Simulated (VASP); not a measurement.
# TiAu (Pmma) in VASP: a series of runs

The runs below take TiAu through single point, relaxation of the atoms, with PBEsol+D3(BJ).

All numbers are computed with VASP 6.6.1; they aren't measurements. Logs are shortened: lines on timing, memory, paths and dates and some standing lists are left out, and cuts for length are marked.

### Step 1. The cell of the first run

It takes space group Pmma (No. 51, orthorhombic). Conventional cell: a = 4.615 Å, b = 2.955 Å, c = 4.948 Å, α = 90.00°, β = 90.00°, γ = 90.00°. Ti (site symmetry mm2) has 8 Au at 2.81 to 2.92 Å and 6 Ti at 2.96 to 3.82 Å within 3.9 Å. Au (site symmetry mm2) has 8 Ti at 2.81 to 2.92 Å and 4 Au at 2.93 to 2.96 Å within 3.7 Å.

### Step 2. Single point, PBEsol+D3(BJ)

File INCAR:

```
SYSTEM = TiAu
ALGO = Normal
EDIFF = 1E-6
ENCUT = 520
GGA = PS
ISIF = 2
ISMEAR = 1
IVDW = 12
LASPH = .True.
LCHARG = .False.
LREAL = .False.
LWAVE = .False.
NBANDS = 31
NELM = 60
PREC = Accurate
SIGMA = 0.05
```

File KPOINTS:

```
k-points
0
Gamma
  6 9 6
  0 0 0
```

File POSCAR:

```
TiAu
1.0
    4.6150710000      0.0000000000      0.0000000000
    0.0000000000      2.9551940000      0.0000000000
    0.0000000000      0.0000000000      4.9475130000
Ti Au
2 2
Direct
    0.2500000000      0.0000000000      0.8075390036
    0.7500000000      0.0000000000      0.1924609964
    0.2500000000      0.5000000000      0.3172684121
    0.7500000000      0.5000000000      0.6827315879
```

Potentials or basis: VASP PAW PBE potentials, release 64 (Ti_sv, Au).

Started as:

```
$ cat potpaw_PBE.64/Ti_sv/POTCAR potpaw_PBE.64/Au/POTCAR > POTCAR
$ mpirun -np 1 vasp_std > vasp.out
```

OUTCAR:

```text
SYSTEM = TiAu
   EDIFF = 1E-6
   ENCUT = 520
   GGA = PS
   ISIF = 2
   ISMEAR = 1
   IVDW = 12
   LASPH = .True.
   LREAL = .False.
   NELM = 60
   PREC = Accurate
 IVDW          = 12

 ion  position               nearest neighbor table
   1  0.250  0.000  0.808-   4 2.81   4 2.81   4 2.81   4 2.81   3 2.84   3 2.84   3 2.92   3 2.92

   2  0.750  0.000  0.192-   3 2.81   3 2.81   3 2.81   3 2.81   4 2.84   4 2.84   4 2.92   4 2.92

   3  0.250  0.500  0.317-   2 2.81   2 2.81   2 2.81   2 2.81   1 2.84   1 2.84   1 2.92   1 2.92
                             4 2.93   4 2.93
   4  0.750  0.500  0.683-   1 2.81   1 2.81   1 2.81   1 2.81   2 2.84   2 2.84   2 2.92   2 2.92
                             3 2.93   3 2.93

  LATTYP: Found a simple orthorhombic cell.
 ALAT       =     2.9551940000
 B/A-ratio  =     1.5616812297
 C/A-ratio  =     1.6741753672

  Lattice vectors:

 A1 = (   0.0000000000,  -2.9551940000,   0.0000000000)
 A2 = (   4.6150710000,   0.0000000000,   0.0000000000)
 A3 = (   0.0000000000,   0.0000000000,   4.9475130000)

Analysis of symmetry for initial positions (statically):
=====================================================================
 Subroutine PRICEL returns:
 Original cell was already a primitive cell.

 Routine SETGRP: Setting up the symmetry group for a
 simple orthorhombic supercell.

 Subroutine GETGRP returns: Found  8 space group operations
 (whereof  4 operations were pure point group operations)
 out of a pool of  8 trial point group operations.

The static configuration has the point symmetry C_2h.
 The point group associated with its full space group is D_2h.

Analysis of symmetry for dynamics (positions and initial velocities):
=====================================================================
 Subroutine PRICEL returns:
 Original cell was already a primitive cell.

 Routine SETGRP: Setting up the symmetry group for a
 simple orthorhombic supercell.

 Subroutine GETGRP returns: Found  8 space group operations
 (whereof  4 operations were pure point group operations)
 out of a pool of  8 trial point group operations.

The dynamic configuration has the point symmetry C_2h.
 The point group associated with its full space group is D_2h.

 Subroutine INISYM returns: Found  8 space group operations
 (whereof  4 operations are pure point group operations),
 and found     1 'primitive' translations

----------------------------------------------------------------------------------------

                                     Primitive cell

  volume of cell :      67.4763

  direct lattice vectors                    reciprocal lattice vectors
     4.615071000  0.000000000  0.000000000     0.216681390  0.000000000  0.000000000
     0.000000000  2.955194000  0.000000000     0.000000000  0.338387260  0.000000000
     0.000000000  0.000000000  4.947513000     0.000000000  0.000000000  0.202121753

  length of vectors
     4.615071000  2.955194000  4.947513000     0.216681390  0.338387260  0.202121753

  position of ions in fractional coordinates (direct lattice)
     0.250000000  0.000000000  0.807539004
     0.750000000  0.000000000  0.192460996
     0.250000000  0.500000000  0.317268412
     0.750000000  0.500000000  0.682731588

  ion indices of the primitive-cell ions
   primitive index   ion index
                 1           1
                 2           2
                 3           3
                 4           4

----------------------------------------------------------------------------------------

 KPOINTS: k-points

Automatic generation of k-mesh.
 Grid dimensions read from file:
 generate k-points for:    6    9    6

 Generating k-lattice:

  Cartesian coordinates                     Fractional coordinates (reciprocal lattice)
     0.036113565  0.000000000  0.000000000     0.166666667  0.000000000  0.000000000
     0.000000000  0.037598584  0.000000000     0.000000000  0.111111111  0.000000000
     0.000000000  0.000000000  0.033686959     0.000000000  0.000000000  0.166666667

  Length of vectors
     0.036113565  0.037598584  0.033686959

  Shift w.r.t. Gamma in fractional coordinates (k-lattice)
     0.000000000  0.000000000  0.000000000

 Subroutine IBZKPT returns following result:
 ===========================================

 Found     80 irreducible k-points:

 Following reciprocal coordinates:
            Coordinates               Weight
  0.000000  0.000000  0.000000      1.000000
  0.166667  0.000000  0.000000      2.000000
  0.333333  0.000000  0.000000      2.000000
  0.500000  0.000000  0.000000      1.000000
  0.000000  0.111111  0.000000      2.000000
  0.166667  0.111111  0.000000      4.000000
[... 16 lines left out ...]
  0.333333  0.000000  0.166667      4.000000
  0.500000  0.000000  0.166667      2.000000
 [... further k-points ...]
   k-points           NKPTS =     80   k-points in BZ     NKDIM =     80   number of bands    NBANDS=     31
   number of dos      NEDOS =    301   number of ions     NIONS =      4
   total plane-waves  NPLWV =  34560
   dimension x,y,z NGX =    36 NGY =   24 NGZ =   40
   dimension x,y,z NGXF=    72 NGYF=   48 NGZF=   80
   ions per type =               2   2
   NGX,Y,Z   is equivalent  to a cutoff of  12.97, 13.50, 13.44 a.u.
   NGXF,Y,Z  is equivalent  to a cutoff of  25.94, 27.00, 26.88 a.u.
 SYSTEM =  TiAu
   PREC   = accura    normal or accurate (medium, high low for compatibility)
   ISTART =      0    job   : 0-new  1-cont  2-samecut
   ICHARG =      2    charge: 1-file 2-atom 10-const
   ISPIN  =      1    spin polarized calculation?
   LNONCOLLINEAR =      F non collinear calculations
   LSORBIT =      F    spin-orbit coupling
   LASPH  =      T    aspherical Exc in radial PAW
   ENCUT  =  520.0 eV  38.22 Ry    6.18 a.u.   8.58  5.49  9.20*2*pi/ulx,y,z
   NELM   =     60;   NELMIN=  2; NELMDL= -5     # of ELM steps
   EDIFF  = 0.1E-05   stopping-criterion for ELM
   LREAL  =      F    real-space projection
   EDIFFG = 0.1E-04   stopping-criterion for IOM
   NSW    =      0    number of steps for IOM
   IBRION =     -1    ionic relax: 0-MD 1-quasi-New 2-CG
   NFREE  =      0    steps in history (QN), initial steepest desc. (CG)
   ISIF   =      2    stress and relaxation
   ISYM   =      2    0-nonsym 1-usesym 2-fastsym
   POTIM  = 0.5000    time-step for ionic-motion
   TEBEG  =    0.0;   TEEND  =   0.0 temperature during run
   PSTRESS=    0.0 pullay stress
   NELECT =      46.0000    total number of electrons
   NUPDOWN=      -1.0000    fix difference up-down
   EMIN   =  10.00;   EMAX   =-10.00  energy-range for DOS
   EFERMI =   0.00;   METHOD = LEGACY
   ISMEAR =     1;   SIGMA  =   0.05  broadening in eV -4-tet -1-fermi 0-gaus
   EFERMI_NEDOS =   21; number of points for ismear=-14 and -15
   IALGO  =     38    algorithm
   IMIX   =      4    mixing-type and parameters
     AMIX     =   0.40;   BMIX     =  1.00
     AMIX_MAG =   1.60;   BMIX_MAG =  1.00
  volume/ion in A,a.u.               =      16.87       113.84
  Fermi-wavevector in a.u.,A,eV,Ry     =   1.440822  2.722759 28.245260  2.075968
  Thomas-Fermi vector in A             =   2.559523
   LORBIT       =      0    0 simple, 1 ext, 2 COOP (PROOUT), +10 PAW based schemes
   GGA     = PS    functional components
   LHFCALC =     F    Hartree Fock is set to
   AEXX    =    0.0000 exact exchange contribution
   IVDW    =    12    specifies the selected vdW correction
   LEPSILON=     F    determine dielectric tensor
   LRPA    =     F    only Hartree local field effects (RPA)
 non-spin polarized calculation
 Methfessel and Paxton  Order N= 1 SIGMA  =   0.05
  energy-cutoff  :      520.00
  volume of cell :       67.48
 maximum number of plane-waves:      1835
 NGX is ok and might be reduce to    36
   NGX = 17   NGY = 11   NGZ = 19

 number of electron      46.0000006 magnetization

 Free energy of the ion-electron system (eV)
  ---------------------------------------------------
  ext. energy  EPLUGINS =         0.00000000
  ---------------------------------------------------
  free energy    TOTEN  =       -26.16878463 eV

  energy without entropy =      -26.16728989  energy(sigma->0) =      -26.16828638

 E-fermi :   9.3691     XC(G=0): -12.3727

 val. band max:        9.3664560712   @ k =   0.0000   0.2222   0.1667
 cond. band min:       9.3700626864   @ k =   0.1667   0.3333   0.3333
 fundamental gap:      0.0036066152
 Fermi energy:         9.3690854631

 k-point     1 :       0.0000    0.0000    0.0000
  band No.  band energies     occupation
      1     -47.6619      2.00000
      2     -47.6308      2.00000
      3     -24.1005      2.00000
      4     -24.0947      2.00000
      5     -23.9935      2.00000
      6     -23.9359      2.00000
[... 23 lines left out ...]
     30      11.7285      0.00000
     31      11.9407      0.00000

 k-point     2 :       0.1667    0.0000    0.0000
  band No.  band energies     occupation
      1     -47.6597      2.00000
      2     -47.6328      2.00000
      3     -24.1006      2.00000
      4     -24.0985      2.00000
      5     -23.9878      2.00000
      6     -23.9410      2.00000
[... 23 lines left out ...]
     30      11.6450      0.00000
     31      11.6552      0.00000

 k-point     3 :       0.3333    0.0000    0.0000
  band No.  band energies     occupation
      1     -47.6538      2.00000
      2     -47.6383      2.00000
      3     -24.1038      2.00000
      4     -24.1018      2.00000
      5     -23.9761      2.00000
      6     -23.9524      2.00000
[... 23 lines left out ...]
     30      11.5625      0.00000
     31      11.6336      0.00000

 k-point     4 :       0.5000    0.0000    0.0000
  band No.  band energies     occupation
      1     -47.6460      2.00000
      2     -47.6460      2.00000
      3     -24.1043      2.00000
      4     -24.1043      2.00000
      5     -23.9644      2.00000
      6     -23.9644      2.00000
[... 635 lines left out ...]
     30      11.5165      0.00000
     31      11.6167      0.00000

 k-point    23 :       0.3333    0.0000    0.1667
  band No.  band energies     occupation
      1     -47.6536      2.00000
      2     -47.6384      2.00000
      3     -24.1107      2.00000
      4     -24.1010      2.00000
      5     -23.9755      2.00000
      6     -23.9496      2.00000
[... 23 lines left out ...]
     30      11.4284      0.00000
     31      11.5926      0.00000

 k-point    24 :       0.5000    0.0000    0.1667
  band No.  band energies     occupation
      1     -47.6459      2.00000
      2     -47.6459      2.00000
      3     -24.1088      2.00000
      4     -24.1088      2.00000
      5     -23.9611      2.00000
      6     -23.9611      2.00000
[... 23 lines left out ...]
     30      11.5030      0.00000
     31      11.8151      0.00000

 [... further k-points ...]

------------------------ aborting loop because EDIFF is reached ----------------------------------------

 Edisp (eV)   -2.49857

 E8    (eV) :    -1.7187

  FORCE on cell =-STRESS in cart. coord.  units (eV):
  Direction    XX          YY          ZZ          XY          YZ          ZX
  --------------------------------------------------------------------------------------
  -------------------------------------------------------------------------------------
  Total      -4.36121    -5.43662    -4.96656     0.00000     0.00000     0.00000
  in kB    -103.55394  -129.08869  -117.92752     0.00000     0.00000     0.00000
  external pressure =     -116.86 kB  Pullay stress =        0.00 kB

 VOLUME and BASIS-vectors are now :
 -----------------------------------------------------------------------------
  energy-cutoff  :      520.00
  volume of cell :       67.48
      direct lattice vectors                 reciprocal lattice vectors
     4.615071000  0.000000000  0.000000000     0.216681390  0.000000000  0.000000000
     0.000000000  2.955194000  0.000000000     0.000000000  0.338387260  0.000000000
     0.000000000  0.000000000  4.947513000     0.000000000  0.000000000  0.202121753

 POSITION                                       TOTAL-FORCE (eV/Angst)
 -----------------------------------------------------------------------------------
      1.15377      0.00000      3.99531         0.000000      0.000000     -0.004123
      3.46130      0.00000      0.95220         0.000000      0.000000      0.004123
      1.15377      1.47760      1.56969        -0.000000     -0.000000     -0.000966
      3.46130      1.47760      3.37782         0.000000      0.000000      0.000966
 -----------------------------------------------------------------------------------
    total drift:                                0.000000     -0.000000     -0.000000

  FREE ENERGIE OF THE ION-ELECTRON SYSTEM (eV)
  ---------------------------------------------------
  free  energy   TOTEN  =       -28.6673504277 eV

  energy  without entropy=      -28.6658556845  energy(sigma->0) =      -28.66685218
```

Wall time 2.7 min (1 thread of Intel Xeon Platinum 8375C at 2.90GHz (Ice Lake), shared host); peak memory 0.29 GiB.

Results:

```
Free energy                : -28.6674 eV
Pressure                   : -11.7 GPa
Largest force              : 0.004 eV/Å
Band gap on the k mesh     : zero (bands 23 and 24 overlap by 1.36 eV)
Dispersion energy per atom : -0.625 eV
```

Forces on the atoms (eV/Å):
```
Ti   0.000  0.000 -0.004
Ti   0.000  0.000  0.004
Au   0.000  0.000 -0.001
Au   0.000  0.000  0.001
```

Stress tensor (GPa, compression positive):
```
-10.36   0.00   0.00
  0.00 -12.91   0.00
  0.00   0.00 -11.79
```

Levels at points of the mesh, in eV from the Fermi level:
```tsv
k point	band 21	band 22	band 23	band 24	band 25	band 26
(0.00, 0.00, 0.00)	-1.30	-0.41	-0.23	-0.01	0.08	1.68
(0.50, 0.00, 0.00)	-0.71	-0.71	0.13	0.13	0.38	0.38
(0.00, 0.00, 0.50)	-1.29	-0.51	-0.44	-0.27	-0.09	0.70
(0.50, 0.00, 0.50)	-2.81	-2.81	-0.65	-0.65	0.55	0.55
```

Caveat: the cell stands under tension; the PAW data sets were made with another functional, which shifts forces and pressure a little; spin-orbit coupling is left out, which moves the levels of the heavy elements.

### Step 3. Relaxation of the atoms, PBEsol+D3(BJ)

File INCAR:

```
PREC = Accurate ; ENCUT = 520
EDIFF = 1E-7 ; ISMEAR = 1
SIGMA = 0.05 ; LREAL = False
LASPH = True ; NELM = 60
ALGO = Normal ; ISIF = 2
LWAVE = False ; LCHARG = False
GGA = PS ; IVDW = 12
IBRION = 2 ; NSW = 80
EDIFFG = -0.01 ; KPAR = 4
```

File KPOINTS:

```
Automatic mesh
0
Gamma
  6 9 6
```

File POSCAR:

```
TiAu
1.0
    4.6150710000      0.0000000000      0.0000000000
    0.0000000000      2.9551940000      0.0000000000
    0.0000000000      0.0000000000      4.9475130000
Ti Au
2 2
Direct
    0.2500000000      0.0000000000      0.8201910000
    0.7500000000      0.0000000000      0.1798090000
    0.2500000000      0.5000000000      0.3241100000
    0.7500000000      0.5000000000      0.6758900000
```

Potentials or basis: VASP PAW PBE potentials, release 64 (Ti_sv, Au).

Started as:

```
$ cat potpaw_PBE.64/Ti_sv/POTCAR potpaw_PBE.64/Au/POTCAR > POTCAR
$ mpirun -np 4 vasp_std > vasp.out
```

It took 4.4 min on 4 MPI ranks of Oxide Virtual Turin-like, shared host; peak memory 0.26 GiB.

The run converged. Its results:

* Free energy: -28.6673 eV
* Energy gained by relaxing: 6.2 meV/atom
* Ionic steps: 6
* Pressure after relaxing: -11.7 GPa
* Largest force after relaxing: 0.005 eV/Å
* Band gap on the k mesh: zero (bands 23 and 24 overlap by 1.36 eV)
* Dispersion energy per atom: -0.625 eV

Forces in eV/Å, atoms in the order of the input:
```
Ti   0.000  0.000 -0.005
Ti   0.000  0.000  0.005
Au   0.000  0.000 -0.001
Au   0.000  0.000  0.001
```

Stress tensor (GPa, compression positive):
```
-10.36   0.00   0.00
  0.00 -12.91   0.00
  0.00   0.00 -11.79
```

Step by step:
```csv
step,energy change (eV),largest force (eV/Å),pressure (GPa)
1,0.0000,0.3434,-12.17
2,-0.0111,0.2388,-12.07
3,-0.0232,0.1001,-11.74
4,-0.0237,0.0995,-11.65
5,-0.0248,0.0260,-11.68
6,-0.0248,0.0055,-11.69
```

Final structure:
```yaml
crystal:
  lattice:
    - [4.61507, 0.00000, 0.00000]
    - [0.00000, 2.95519, 0.00000]
    - [0.00000, 0.00000, 4.94751]
  atoms:
    - { symbol: Ti, position: [0.25000, 0.00000, 0.80760] }
    - { symbol: Ti, position: [0.75000, 0.00000, 0.19240] }
    - { symbol: Au, position: [0.25000, 0.50000, 0.31729] }
    - { symbol: Au, position: [0.75000, 0.50000, 0.68271] }
```

Levels at points of the mesh, in eV from the Fermi level:
```csv
k point,band 20,band 21,band 22,band 23,band 24,band 25,band 26,band 27
"(0.00, 0.00, 0.00)",-2.90,-1.30,-0.41,-0.23,-0.01,0.08,1.68,2.00
"(0.50, 0.00, 0.00)",-3.88,-0.71,-0.71,0.13,0.13,0.38,0.38,1.58
"(0.00, 0.00, 0.50)",-3.95,-1.29,-0.51,-0.44,-0.27,-0.09,0.70,1.45
"(0.50, 0.00, 0.50)",-3.78,-2.81,-2.81,-0.65,-0.65,0.55,0.55,1.18
```

Caveat: the PAW data sets were made with another functional, which shifts forces and pressure a little; spin-orbit coupling is left out, which moves the levels of the heavy elements.
